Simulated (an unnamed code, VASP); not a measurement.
# NdN: VASP beside the unnamed code, part 2 of 2

One calculation is typed for both programs; each brings its own data sets and cutoff. How far apart do they land? The cell is taken from a series of VASP runs on this material, whose earlier steps may have relaxed, scaled or displaced it; both programs get it as it stands.

VASP 6.6.1 and the unnamed code.

So far: Starting point; VASP: relaxation of cell and atoms, LDA.

In doubt: a part-filled 4f shell, where there is one, can sit in one of many states, so energies may not be the lowest and differences between runs may mislead; derivatives with an open 4f shell can jump between states, which bears on forces and vibrations.

## (3) the unnamed code: relaxation of cell and atoms, LDA

Level of this step: the unnamed code beside VASP: Kohn-Sham DFT, plane waves, LDA (unnamed code).

The unnamed code runs on its default PAW (the set named soft_2) files.

The same cell, functional (in two slightly different forms), mesh and smearing now go to the unnamed code, which takes its cutoff from its data sets.

input.yaml reads:

```yaml
crystal:
  lattice:
    - [0.0, 2.4676914973, 2.4676914973]
    - [2.4676914973, 0.0, 2.4676914973]
    - [2.4676914973, 2.4676914973, 0.0]
  atoms:
    - { symbol: Nd, position: [0.5, 0.5, 0.5], spin: 3.0 }
    - { symbol: "N", position: [0.0, 0.0, 0.0] }
hamiltonian:
  xc: lda
  pseudopotentials: { kind: paw }
magnetization:
  spin_polarized: true
kpoints:
  mp_grid: { grid: [8, 8, 8] }
scf:
  occupations: { method: gaussian, width: 0.03 }
relax:
  f_tol: 0.01
  max_steps: 60
  cell: { stress_tol: 0.05 }
output:
  forces: true
  stress: true
```

Run with:

```
> dft run input.yaml --threads 4 --pin off --max-ram 9216MiB --backend cpu --events-out ev --progress --plain --runs-dir out
```

Numbers of over 12 decimals in the logs are rounded to 6 here.

The log of the run:

```text
Warning: where an SCF of this run starts from atoms to list the orders of its open shells, Nd (site 0, from 0) starts with 3.13 μB on its 4f shell, in the place of the 3.00 μB that the deck gives it: an open f shell starts with all that it can hold by Hund's first rule. To start from spheres of the given moment, type scf.initial_density.shell_occupations: []
band count auto-derived: 18 (N_el = 19.0; filled up to band 10; 15 by the electrons, moments and atoms)
Engine: dft, aarch64-unknown-linux-gnu
Pseudopotentials: kind: paw
Pseudopotential: Nd, paw, valence charge 14, recommended cutoff 420 eV (normal), Nd.paw
Pseudopotential: N, paw, valence charge 5, recommended cutoff 420 eV (normal), N.paw
Functional definition: SPW92
  exchange = slater_x
  correlation = pw_c
Crystal: 2 atoms, lattice volume = 30.054 Å³
Basis set: ecut = 420 eV, 609 PW (Γ)
Bands: 18, of which v1, the nominal top of the filled ones, is band 10 counted from 1 (9 counted from 0)
Symmetry: 48 space group operations
Space group: Fm-3m (ITA 225), of the structure as read, at distance tolerance 3.1e-5 Å
Magnetic group: BNS 225.116 (UNI 1618), of the structure as read, at distance tolerance 3.1e-5 Å
k-points: 29 of 512
Non-local potential: Nd, projectors of the file, l = 0: 3, l = 1: 2, l = 2: 2, l = 3: 3
Non-local potential: N, projectors of the file, l = 0: 2, l = 1: 2, l = 2: 1
PAW form: soft (Blöchl's): semilocal exchange-correlation on the pseudo side does not see the compensation charge
PAW frozen core: Nd, regenerated for the run's functional, and the local potential with it (the file was generated under x = pbe(κ = 0.804, μ = 0.219515), c = pbe(β = 0.066725))
PAW frozen core: N, regenerated for the run's functional, and the local potential with it (the file was generated under x = pbe(κ = 0.804, μ = 0.219515), c = pbe(β = 0.066725))
PAW one-centre angular grid: Nd, 590 points (default); XC on 64 Gauss nodes
PAW one-centre angular grid: N, 110 points (default); XC on 64 Gauss nodes
Initial density: superposition of atomic densities (chi_scale 0.1, normalization cell, long waves kept (reshape's long-wave potential 0.00 eV rms))
Starting moments: Σ|m| = 3 μB on 1 of 2 sites
Initial wavefunctions: pseudopotential atomic-orbital guess
Functional: x = slater, c = lda
iter 1 solved again at ethr=1.24e-3 eV; its pass at ethr=3.10e-3 eV (dr2=2.36e-1 eV) is discarded
SCF iter   1: F=—  HF=-7520.414036 eV  |F-HF|=—  |Δ(HF+E_count)|=         —  Δρ=5.39e-2 (↑4.42e-2 ↓5.39e-2)  dr2=2.36e-1  dr2_m=5.60e-1  M=2.899 μB ∫|m|=3.121 μB  β_m=0.30  ethr=1.24e-3  ⟨swp⟩=1.0  Hψ=5993  notcnv=0
Mixer restart at iter 1: flushing history
preconditioner: auto → none  [metal: Δε(μ)=0.003 eV  Ē_g=11.112 eV  σ=0.030 eV  W_gap=0.06  n_scr=8 (ndim 8)  ℏωp=27.9 eV  f_vac=0.000  D(μ)=13.24/eV (n_scr^D=338)  sad-step TF]
SCF iter   2: F=—  HF=-7520.528503 eV  |F-HF|=—  |Δ(HF+E_count)|=   1.14e-1  Δρ=3.89e-2 (↑3.18e-2 ↓3.89e-2)  dr2=1.36e-1  dr2_m=2.88e-1  M=2.926 μB ∫|m|=3.173 μB  β_m=0.64  ethr=1.24e-3  ⟨swp⟩=2.0  Hψ=1471  notcnv=0
SCF iter   3: F=—  HF=-7520.641372 eV  |F-HF|=—  |Δ(HF+E_count)|=         —  Δρ=4.67e-3 (↑4.67e-3 ↓4.22e-3)  dr2=1.49e-2  dr2_m=2.12e-3  M=2.949 μB ∫|m|=3.288 μB  β_m=0.64  ethr=7.14e-4  ⟨swp⟩=2.4  Hψ=2065  notcnv=0
Mixer restart at iter 3: flushing history
SCF iter   4: F=—  HF=-7520.636889 eV  |F-HF|=—  |Δ(HF+E_count)|=   4.48e-3  Δρ=6.02e-3 (↑6.02e-3 ↓1.41e-3)  dr2=1.44e-2  dr2_m=2.31e-3  M=2.965 μB ∫|m|=3.329 μB  β_m=0.51  ethr=7.84e-5  ⟨swp⟩=3.0  Hψ=2616  notcnv=0  defer=45
SCF iter   5: F=—  HF=-7520.637660 eV  |F-HF|=—  |Δ(HF+E_count)|=   7.71e-4  Δρ=1.75e-3 (↑1.75e-3 ↓1.61e-3)  dr2=3.25e-4  dr2_m=6.91e-4  M=2.965 μB ∫|m|=3.325 μB  β_m=0.75  ethr=7.59e-5  ⟨swp⟩=3.0  Hψ=1990  notcnv=0  defer=45
SCF iter   6: F=—  HF=-7520.638788 eV  |F-HF|=—  |Δ(HF+E_count)|=   1.13e-3  Δρ=1.28e-3 (↑1.28e-3 ↓4.11e-4)  dr2=8.42e-4  dr2_m=5.57e-5  M=2.965 μB ∫|m|=3.340 μB  β_m=0.64  ethr=1.71e-6  ⟨swp⟩=2.1  Hψ=2044  notcnv=0  defer=45
SCF iter   7: F=—  HF=-7520.639046 eV  |F-HF|=—  |Δ(HF+E_count)|=   2.58e-4  Δρ=3.19e-4 (↑3.19e-4 ↓2.58e-4)  dr2=3.19e-5  dr2_m=1.13e-5  M=2.965 μB ∫|m|=3.345 μB  β_m=0.82  ethr=1.71e-6  ⟨swp⟩=2.4  Hψ=1456  notcnv=0  defer=45
SCF iter   8: F=—  HF=-7520.639169 eV  |F-HF|=—  |Δ(HF+E_count)|=   1.23e-4  Δρ=1.12e-4 (↑1.12e-4 ↓4.56e-5)  dr2=1.56e-6  dr2_m=1.45e-6  M=2.965 μB ∫|m|=3.347 μB  β_m=0.76  ethr=1.68e-7  ⟨swp⟩=2.0  Hψ=1939  notcnv=0  defer=46
SCF iter   9: F=—  HF=-7520.639178 eV  |F-HF|=—  |Δ(HF+E_count)|=   8.73e-6  Δρ=8.39e-5 (↑8.39e-5 ↓1.72e-5)  dr2=1.52e-6  dr2_m=6.14e-7  M=2.965 μB ∫|m|=3.347 μB  β_m=0.88  ethr=8.22e-9  ⟨swp⟩=2.2  Hψ=1556  notcnv=0  defer=46
SCF iter  10: F=—  HF=-7520.639183 eV  |F-HF|=—  |Δ(HF+E_count)|=   4.84e-6  Δρ=2.14e-5 (↑2.14e-5 ↓5.25e-6)  dr2=1.99e-7  dr2_m=2.11e-8  M=2.965 μB ∫|m|=3.347 μB  β_m=0.94  ethr=7.98e-9  ⟨swp⟩=2.0  Hψ=1617  notcnv=0  defer=47
SCF iter  11: F=—  HF=-7520.639183 eV  |F-HF|=—  |Δ(HF+E_count)|=   4.12e-7  Δρ=3.48e-6 (↑3.48e-6 ↓1.78e-6)  dr2=1.63e-9  dr2_m=1.46e-9  M=2.965 μB ∫|m|=3.347 μB  β_m=0.95  ethr=1.05e-9  ⟨swp⟩=2.0  Hψ=1617  notcnv=0  defer=47
SCF iter  12: F=-7520.639183 eV  HF=-7520.639183 eV  |F-HF|=5.65e-10  |Δ(HF+E_count)|=   1.05e-9  Δρ=1.10e-6 (↑1.10e-6 ↓1.97e-7)  dr2=5.69e-10  dr2_m=6.16e-11  M=2.965 μB ∫|m|=3.347 μB  ethr=8.56e-12  ⟨swp⟩=1.6  Hψ=2900  notcnv=0
SCF 1 converged in 12 iterations: F = -7520.639183 eV  dr2 = 5.69e-10
  greatest PAW one-centre occupation: 0.989 electrons in one spin orbital (limit 2), on the Nd atom at site 0 (counted from 0), in its partial waves of l = 0
relax step   1: F+E_penalty+E_count = -7520.63918318 eV  Δ(F+E_penalty+E_count) = +0.000e0 eV  max|allowed force component| = 2.334e-29 eV/Å  Δτ_max = 0.0000 Å  P = -1.144 GPa  Ω = 30.054 Å³  (12 SCF iters, dr2 threshold 1.00e-7 eV, accepted)
[...]
relax step   2: F+E_penalty+E_count = -7520.63993312 eV  Δ(F+E_penalty+E_count) = -7.499e-4 eV  max|allowed force component| = 1.344e-29 eV/Å  Δτ_max = 0.0000 Å  P = +1.561 GPa  Ω = 29.577 Å³  energy of the carried Pulay correction = +1.319e-3 eV  (7 SCF iters, dr2 threshold 2.00e-7 eV, rejected (line search))
[...]
relax step   3: F+E_penalty+E_count = -7520.64048445 eV  Δ(F+E_penalty+E_count) = -1.301e-3 eV  max|allowed force component| = 1.338e-29 eV/Å  Δτ_max = 0.0000 Å  P = -0.015 GPa  Ω = 29.850 Å³  energy of the carried Pulay correction = +5.603e-4 eV  (11 SCF iters, accepted)
[...]
relax step   4: F+E_penalty+E_count = -7520.64005151 eV  Δ(F+E_penalty+E_count) = +4.329e-4 eV  max|allowed force component| = 7.133e-30 eV/Å  Δτ_max = 0.0000 Å  P = -0.040 GPa  Ω = 29.850 Å³  stress off target by 4.03e-2 GPa  SCF on the basis re-selected at this cell (its energy is not comparable with the rows above)  (9 SCF iters)
basis re-selected at this cell: Δ(F+E_penalty+E_count) = +4.329e-4 eV, ΔP = -0.025 GPa vs the last step (what re-selecting the basis moved, of the pressure what is left beyond the Pulay correction that the steps carried, after the strain that the cell walked since its last selection, with what the two solves' SCF thresholds leave and, on support functions, any second-order correction that the steps lacked; it is no m [...]
SCF converged after 9 iterations
Magnetization: 2.9648 μB (10.9824 up, 8.0176 down)
Absolute magnetization: 3.3445 μB (∫|ρ↑−ρ↓|, with the PAW one-centre terms)
Spin contamination: 0.0453 ħ² per cell (⟨S²⟩ above its minimum at these occupations)
Per-site moments (μB) at R_I (Å): [(2.800722, 1.015617), (-0.186865, 1.015617)]
Free energy (F): -7520.640052 eV
Harris-Foulkes:  -7520.640052 eV  (|F-HF|=2.73e-12)
Internal energy: -7520.635219 eV  (E = F + TS)
E sigma→0 (E₀):  -7520.637635 eV
Entropy (-TS):   -0.004833 eV (-2.416 meV/atom)
Fermi energy:    15.311839 eV
--- Per-component energies (eV) ---
  E_band       = 76.459282
  E_kinetic    = 503.285906
  E_local      = -632.367543  (includes V_loc(G=0)·N_el)
  E_nonlocal   = 84.872697
  E_hartree    = 244.904119
  E_xc         = -289.240030
  E_vxc        = -326.999931  (∫ρ·V_xc dr)
  E_paw        = -5728.306709  (= ΣΔE_a)
  E_vpaw       = -42.140162  (= ΣTr[D̂ρ^β])
  E_aug_tail   = 0.000088  (compensation charges beyond the density's cutoff)
  E_ewald      = -1704.575200
  E_core_change = 0.791454  (= ΣΔE_core)
  E_smearing   = -0.004833  (= −TS)
  E_closure    = -0.000000  (closes the sum)
  Σ components = -7520.640052   (vs F -7520.640052, Δ=0.00e0)
--- Forces (eV/Å), atoms counted from 1 ---
  atom   1  Nd     0.00000000    -0.00000000    -0.00000000
  atom   2  N     -0.00000000     0.00000000    -0.00000000
  max |Σ_I F_I| component: 1.31e-29 eV/Å
--- Stress (GPa, compression-positive) ---
       -0.040339      -0.000000      -0.000000
       -0.000000      -0.040339      -0.000000
       -0.000000      -0.000000      -0.040339
  P = ⅓ Tr σ = -0.0403 GPa (-0.403 kbar)
--- Relaxed structure (3 steps of the walk, 2 accepted, 1 SCFs on fresh bases) ---
  F+E_penalty+E_count = -7520.64005151 eV   max|allowed force component| = 7.133e-30 eV/Å   (the final SCF, on the basis selected at the relaxed cell)
  cell:  # Å, volume = 29.8503 Å³
    - [0, 2.462102, 2.462102]
    - [2.462102, 0, 2.462102]
    - [2.462102, 2.462102, 0]
  atoms:
    - { symbol: Nd, position: [0.5, 0.5, 0.5] }
    - { symbol: N, position: [0, 0, 0] }
```

Wall time 4.3 s (4 threads of Arm Neoverse V1, shared host); peak memory 0.32 GiB.

## (4) Comparison

Known differences besides the potentials themselves: the two LDA forms differ slightly; both relaxations stop at a tolerance, which leaves soft axes loose, and VASP keeps its plane-wave basis; the cutoff is 420 eV in the unnamed code and 520 eV in VASP; the unnamed code makes its cores anew for this functional, VASP keeps those of its PBE data sets; VASP's log shows a relativistic correction to its local exchange, the unnamed code's none; the unnamed code adds a Pulay correction to the stress that steers its cell, VASP none; site moments are counted in spheres of each program's own size. Total energies have different zeros and are not compared.

The two programs side by side:

| quantity | unnamed code | VASP | difference |
| --- | --- | --- | --- |
| volume (Å³) | 29.85 | 29.99 | -0.46 % |
| edge a after relaxation, in the typed setting (Å) | 3.482 | 3.487 | -0.15 % |
| total moment (μB) | 2.96 | 2.96 | 0.00 |
| moment on Nd1 (μB) | 2.80 | 2.77 | +0.03 |
| moment on N2 (μB) | -0.19 | -0.16 | -0.02 |

VASP's last cycles still show a density residual of 2e-03, so its state may not be settled. The walks stopped with -0.04 GPa left in the unnamed code and 0.02 GPa in VASP; each walk ends within a tolerance, so the volume difference is uncertain by about these residues over the bulk modulus, most in soft cells.

## (5) Outcome

```
difference in volume (relaxation of cell and atoms, LDA) : -0.46 %
```

**Reading.** The difference in volume is -0.46 % (relaxation of cell and atoms, LDA), within the 1.2 % picked in this series as the mark of a large difference, as far as the stopping tolerances let one tell. Such differences can come from data sets, numerical settings and the points named under the comparisons, not from the functional's error against experiment.

[Lines on the potential files, build, host, timing and source positions are cut from VASP's logs without a mark.]

[Logs are printed without paths, hosts, clocks, repeated set-up lines and the standing remarks that a program may print on its own settings, such as how far it seeks lower states.]

[Hosts, paths, dates, database ids (printed as entryN), source tags and the programs' standing remarks are cut or masked in the printed files.]
